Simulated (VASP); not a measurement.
# MnCl2 (Scacchite) (R-3m) in VASP: notebook, part 2 of 2

VASP 6.6.1. Earlier steps stand in the parts before.

## (5) Single point, PBEsol (volume scaled by 0.88)

File INCAR:

```
SYSTEM = MnCl2
PREC = Accurate
ENCUT = 520
EDIFF = 1E-7
ISMEAR = -1
SIGMA = 0.08
LREAL = .FALSE.
LASPH = .TRUE.
NELM = 80
ALGO = Normal
ISIF = 2
LWAVE = .FALSE.
LCHARG = .FALSE.
GGA = PS
NBANDS = 20
```

File KPOINTS:

```
Automatic mesh
0
G
  9 9 9
  0 0 0
```

File POSCAR:

```
MnCl2
1.0
    1.7661173593      1.0196683328      5.5804069935
   -1.7661173593      1.0196683328      5.5804069935
    0.0000000000     -2.0393366656      5.5804069935
Mn Cl
1 2
Direct
    0.0000000000      0.0000000000      0.0000000000
    0.2500000000      0.2500000000      0.2500000000
    0.7500000000      0.7500000000      0.7500000000
```

Potentials or basis: VASP PAW PBE potentials, release 64 (Mn_pv, Cl).

Started as:

```sh
> cat potpaw_PBE.64/Mn_pv/POTCAR potpaw_PBE.64/Cl/POTCAR > POTCAR
> mpirun -np 1 vasp_std > vasp.out
```

OUTCAR:

```text
SYSTEM = MnCl2
   PREC = Accurate
   ENCUT = 520
   EDIFF = 1E-7
   ISMEAR = -1
   LREAL = .FALSE.
   LASPH = .TRUE.
   NELM = 80
   ISIF = 2
   GGA = PS

 ion  position               nearest neighbor table
   1  0.000  0.000  0.000-   3 2.47   2 2.47   3 2.47   3 2.47   2 2.47   2 2.47
   2  0.250  0.250  0.250-   1 2.47   1 2.47   1 2.47
   3  0.750  0.750  0.750-   1 2.47   1 2.47   1 2.47

  LATTYP: Found a trigonal (rhomboedric) cell.
 ALAT       =     5.9413665304
 COS(alpha) =     0.8232756376

  Lattice vectors:

 A1 = (   1.7661173593,   1.0196683328,   5.5804069935)
 A2 = (  -1.7661173593,   1.0196683328,   5.5804069935)
 A3 = (   0.0000000000,  -2.0393366656,   5.5804069935)

Analysis of symmetry for initial positions (statically):
=====================================================================
 Subroutine PRICEL returns:
 Original cell was already a primitive cell.

 Routine SETGRP: Setting up the symmetry group for a
 trigonal (rhombohedral) supercell.

 Subroutine GETGRP returns: Found 12 space group operations
 (whereof 12 operations were pure point group operations)
 out of a pool of 12 trial point group operations.

The static configuration has the point symmetry D_3d.

Analysis of symmetry for dynamics (positions and initial velocities):
=====================================================================
 Subroutine PRICEL returns:
 Original cell was already a primitive cell.

 Routine SETGRP: Setting up the symmetry group for a
 trigonal (rhombohedral) supercell.

 Subroutine GETGRP returns: Found 12 space group operations
 (whereof 12 operations were pure point group operations)
 out of a pool of 12 trial point group operations.

The dynamic configuration has the point symmetry D_3d.

 Subroutine INISYM returns: Found 12 space group operations
 (whereof 12 operations are pure point group operations),
 and found     1 'primitive' translations

----------------------------------------------------------------------------------------

                                     Primitive cell

  volume of cell :      60.2970

  direct lattice vectors                    reciprocal lattice vectors
     1.766117359  1.019668333  5.580406993     0.283106894  0.163451841  0.059732800
    -1.766117359  1.019668333  5.580406993    -0.283106894  0.163451841  0.059732800
     0.000000000 -2.039336666  5.580406993     0.000000000 -0.326903683  0.059732800

  length of vectors
     5.941366530  5.941366530  5.941366530     0.332316153  0.332316153  0.332316153

  position of ions in fractional coordinates (direct lattice)
     0.000000000  0.000000000  0.000000000
     0.250000000  0.250000000  0.250000000
     0.750000000  0.750000000  0.750000000

  ion indices of the primitive-cell ions
   primitive index   ion index
                 1           1
                 2           2
                 3           3

----------------------------------------------------------------------------------------

 KPOINTS: Automatic mesh

Automatic generation of k-mesh.
 Grid dimensions read from file:
 generate k-points for:    9    9    9

 Generating k-lattice:

  Cartesian coordinates                     Fractional coordinates (reciprocal lattice)
     0.031456322  0.018161316  0.006636978     0.111111111 -0.000000000  0.000000000
    -0.031456322  0.018161316  0.006636978    -0.000000000  0.111111111  0.000000000
     0.000000000 -0.036322631  0.006636978     0.000000000  0.000000000  0.111111111

  Length of vectors
     0.036924017  0.036924017  0.036924017

  Shift w.r.t. Gamma in fractional coordinates (k-lattice)
     0.000000000  0.000000000  0.000000000

 Subroutine IBZKPT returns following result:
 ===========================================

 Found     85 irreducible k-points:

 Following reciprocal coordinates:
            Coordinates               Weight
  0.000000  0.000000  0.000000      1.000000
  0.111111 -0.000000 -0.000000      6.000000
  0.222222 -0.000000  0.000000      6.000000
  0.333333 -0.000000 -0.000000      6.000000
  0.444444 -0.000000  0.000000      6.000000
  0.111111  0.111111 -0.000000      6.000000
[... 16 lines left out ...]
 -0.333333  0.333333  0.000000      6.000000
  0.444444  0.444444  0.000000      6.000000
 [... further k-points ...]
   k-points           NKPTS =     85   k-points in BZ     NKDIM =     85   number of bands    NBANDS=     20
   number of dos      NEDOS =    301   number of ions     NIONS =      3
   total plane-waves  NPLWV = 110592
   dimension x,y,z NGX =    48 NGY =   48 NGZ =   48
   dimension x,y,z NGXF=    96 NGYF=   96 NGZF=   96
   ions per type =               1   2
   NGX,Y,Z   is equivalent  to a cutoff of  13.43, 13.43, 13.43 a.u.
   NGXF,Y,Z  is equivalent  to a cutoff of  26.86, 26.86, 26.86 a.u.
 SYSTEM =  MnCl2
   PREC   = accura    normal or accurate (medium, high low for compatibility)
   ISTART =      0    job   : 0-new  1-cont  2-samecut
   ICHARG =      2    charge: 1-file 2-atom 10-const
   ISPIN  =      1    spin polarized calculation?
   LNONCOLLINEAR =      F non collinear calculations
   LSORBIT =      F    spin-orbit coupling
   LASPH  =      T    aspherical Exc in radial PAW
   ENCUT  =  520.0 eV  38.22 Ry    6.18 a.u.  11.05 11.05 11.05*2*pi/ulx,y,z
   NELM   =     80;   NELMIN=  2; NELMDL= -5     # of ELM steps
   EDIFF  = 0.1E-06   stopping-criterion for ELM
   LREAL  =      F    real-space projection
   EDIFFG = 0.1E-05   stopping-criterion for IOM
   NSW    =      0    number of steps for IOM
   IBRION =     -1    ionic relax: 0-MD 1-quasi-New 2-CG
   NFREE  =      0    steps in history (QN), initial steepest desc. (CG)
   ISIF   =      2    stress and relaxation
   ISYM   =      2    0-nonsym 1-usesym 2-fastsym
   POTIM  = 0.5000    time-step for ionic-motion
   TEBEG  =    0.0;   TEEND  =   0.0 temperature during run
   PSTRESS=    0.0 pullay stress
   NELECT =      27.0000    total number of electrons
   NUPDOWN=      -1.0000    fix difference up-down
   EMIN   =  10.00;   EMAX   =-10.00  energy-range for DOS
   EFERMI =   0.00;   METHOD = LEGACY
   ISMEAR =    -1;   SIGMA  =   0.08  broadening in eV -4-tet -1-fermi 0-gaus
   EFERMI_NEDOS =   21; number of points for ismear=-14 and -15
   IALGO  =     38    algorithm
   IMIX   =      4    mixing-type and parameters
     AMIX     =   0.40;   BMIX     =  1.00
     AMIX_MAG =   1.60;   BMIX_MAG =  1.00
  volume/ion in A,a.u.               =      20.10       135.63
  Fermi-wavevector in a.u.,A,eV,Ry     =   1.252461  2.366808 21.342896  1.568659
  Thomas-Fermi vector in A             =   2.386360
   LORBIT       =      0    0 simple, 1 ext, 2 COOP (PROOUT), +10 PAW based schemes
   GGA     = PS    functional components
   LHFCALC =     F    Hartree Fock is set to
   AEXX    =    0.0000 exact exchange contribution
   IVDW    =     0    specifies the selected vdW correction
   LEPSILON=     F    determine dielectric tensor
   LRPA    =     F    only Hartree local field effects (RPA)
 non-spin polarized calculation
  energy-cutoff  :      520.00
  volume of cell :       60.30
 maximum number of plane-waves:      1650
 NGX is ok and might be reduce to    48
   NGX = 23   NGY = 23   NGZ = 23

 number of electron      26.9999999 magnetization

 Free energy of the ion-electron system (eV)
  ---------------------------------------------------
  ext. energy  EPLUGINS =         0.00000000
  ---------------------------------------------------
  free energy    TOTEN  =       -14.54540282 eV

  energy without entropy =      -14.39298419  energy(sigma->0) =      -14.46919351

 E-fermi :   4.4299     XC(G=0):  -9.8648

 val. band max:        4.4294823624   @ k =  -0.2222   0.2222   0.1111
 cond. band min:       4.4310993489   @ k =  -0.3333   0.4444   0.3333
 fundamental gap:      0.0016169865
 Fermi energy:         4.4298565118

 k-point     1 :       0.0000    0.0000    0.0000
  band No.  band energies     occupation
      1     -43.3246      2.00000
      2     -43.2808      2.00000
      3     -43.2808      2.00000
      4     -12.6718      2.00000
      5     -11.6831      2.00000
      6      -2.2892      2.00000
[... 12 lines left out ...]
     19      12.5489      0.00000
     20      12.5489      0.00000
[... 507 lines left out ...]
 k-point    24 :       0.4444    0.4444    0.0000
  band No.  band energies     occupation
      1     -43.3226      2.00000
      2     -43.2941      2.00000
      3     -43.2842      2.00000
      4     -11.8180      2.00000
      5     -11.6170      2.00000
      6      -2.3225      2.00000
[... 12 lines left out ...]
     19      11.6871      0.00000
     20      12.7569      0.00000

 [... further k-points ...]
[... 5 lines left out ...]
  --------------------------------------------------------------------------------------
  -------------------------------------------------------------------------------------
  Total       -4.7845962     -4.7845962     -3.8165728      0.0000000     -0.0000000      0.0000000
  in kB     -127.1335736   -127.1335736   -101.4118073      0.0000000     -0.0000000      0.0000000
  external PRESSURE =    -118.5596515 kB  Pullay stress =       0.0000000 kB

 VOLUME and BASIS-vectors are now :
 -----------------------------------------------------------------------------
  energy-cutoff  :      520.00
  volume of cell :       60.30
      direct lattice vectors                 reciprocal lattice vectors
     1.766117359  1.019668333  5.580406993     0.283106894  0.163451841  0.059732800
    -1.766117359  1.019668333  5.580406993    -0.283106894  0.163451841  0.059732800
     0.000000000 -2.039336666  5.580406993     0.000000000 -0.326903683  0.059732800

 POSITION                                       TOTAL-FORCE (eV/Angst)
 -----------------------------------------------------------------------------------
      0.00000      0.00000      0.00000         0.000000      0.000000     -0.000000
      0.00000      0.00000      4.18531        -0.000000     -0.000000      1.657347
      0.00000      0.00000     12.55592        -0.000000      0.000000     -1.657347
 -----------------------------------------------------------------------------------
    total drift:                               -0.000000      0.000000      0.000000

  FREE ENERGIE OF THE ION-ELECTRON SYSTEM (eV)
  ---------------------------------------------------
  free  energy   TOTEN  =       -14.5454028236 eV

  energy  without entropy=      -14.3929841881  energy(sigma->0) =      -14.46919351
```

OSZICAR:

```text
N       E                     dE             d eps       ncg     rms          rms(c)
DAV:   1     0.229184432348E+03    0.22918E+03   -0.14441E+04  3608   0.131E+03
DAV:   2     0.235214757728E+01   -0.22683E+03   -0.21804E+03  3648   0.339E+02
DAV:   3    -0.154077238492E+02   -0.17760E+02   -0.17573E+02  3960   0.980E+01
DAV:   4    -0.157564802792E+02   -0.34876E+00   -0.34808E+00  3904   0.151E+01
DAV:   5    -0.157638050408E+02   -0.73248E-02   -0.73227E-02  4012   0.235E+00    0.114E+01
DAV:   6    -0.154820553645E+02    0.28175E+00   -0.20906E+01  3848   0.360E+01    0.104E+01
DAV:   7    -0.145596577740E+02    0.92240E+00   -0.85181E+00  3768   0.272E+01    0.443E+00
DAV:   8    -0.145464121163E+02    0.13246E-01   -0.41994E-01  3976   0.496E+00    0.878E-01
DAV:   9    -0.145458763823E+02    0.53573E-03   -0.30180E-02  3944   0.106E+00    0.401E-01
DAV:  10    -0.145454068848E+02    0.46950E-03   -0.38035E-03  4136   0.384E-01    0.173E-01
DAV:  11    -0.145453698176E+02    0.37067E-04   -0.71193E-04  3940   0.173E-01    0.574E-02
DAV:  12    -0.145453857004E+02   -0.15883E-04   -0.37057E-05  3996   0.405E-02    0.336E-02
DAV:  13    -0.145453998658E+02   -0.14165E-04   -0.15828E-05  3876   0.240E-02    0.939E-03
DAV:  14    -0.145454027098E+02   -0.28439E-05   -0.45442E-06  3880   0.153E-02    0.590E-03
DAV:  15    -0.145454028023E+02   -0.92462E-07   -0.14241E-06  3920   0.780E-03    0.322E-03
DAV:  16    -0.145454028236E+02   -0.21339E-07   -0.18635E-07  2648   0.370E-03
   1 F= -.14545403E+02 E0= -.14469194E+02  d E =-.152419E+00
```

Run time: 5.1 min. Hardware: 1 thread of AMD EPYC 7R13 (Zen 3), shared host; peak memory 0.33 GiB.

Results:

- Free energy: -14.5454 eV
- Pressure: -11.9 GPa
- Largest force: 1.657 eV/Å

Forces in eV/Å, atoms in the order of the input:
```
Mn   0.000  0.000  0.000
Cl   0.000  0.000  1.657
Cl   0.000  0.000 -1.657
```

Stress tensor (GPa, compression positive):
```
-12.71   0.00   0.00
  0.00 -12.71   0.00
  0.00   0.00 -10.14
```

Levels at points of the mesh, in eV from the Fermi level:
```csv
k point,band 11,band 12,band 13,band 14,band 15,band 16,band 17,band 18
"(0.00, 0.00, 0.00)",-2.87,-0.60,-0.60,-0.32,0.72,0.72,3.19,4.54
```

Caveat: the PAW data sets were made with another functional, which shifts forces and pressure a little; an odd number of electrons without spin polarisation forces a metal; a magnetic or distorted state may lie lower; the run has no spin polarisation; semilocal functionals often make such compounds metallic where correlation or magnetic order opens a gap, which also shifts bond lengths. Spin polarisation is off, so any magnetic state and its effect on volume and gap are missing.

## (6) The runs side by side

| cell | gap on the mesh (eV) | pressure (GPa) | largest force (eV/Å) |
| --- | --- | --- | --- |
| a = 5.505 Å, angles 34.6°, 3 atoms | none | 3.1 | 0.36 |
| a = 5.658 Å, angles 34.6°, 3 atoms | none | -4.4 | 0.95 |
| a = 5.803 Å, angles 34.6°, 3 atoms | none | -9.1 | 1.37 |
| a = 5.941 Å, angles 34.6°, 3 atoms | none | -11.9 | 1.66 |

Alike in all rows: task single point; level PBEsol; potentials or basis VASP PAW PBE potentials, release 64 (Mn_pv, Cl); no spin polarisation; k mesh 9 × 9 × 9; cutoff (eV) 520; smearing fermi-dirac 0.08 eV.

Caveats: the PAW data sets were made with another functional, which shifts forces and pressure a little; an odd number of electrons without spin polarisation forces a metal; a magnetic or distorted state may lie lower; the run has no spin polarisation; semilocal functionals often make such compounds metallic where correlation or magnetic order opens a gap, which also shifts bond lengths.

Total energies depend on the potentials used, so only differences within one code and one set of settings carry meaning.
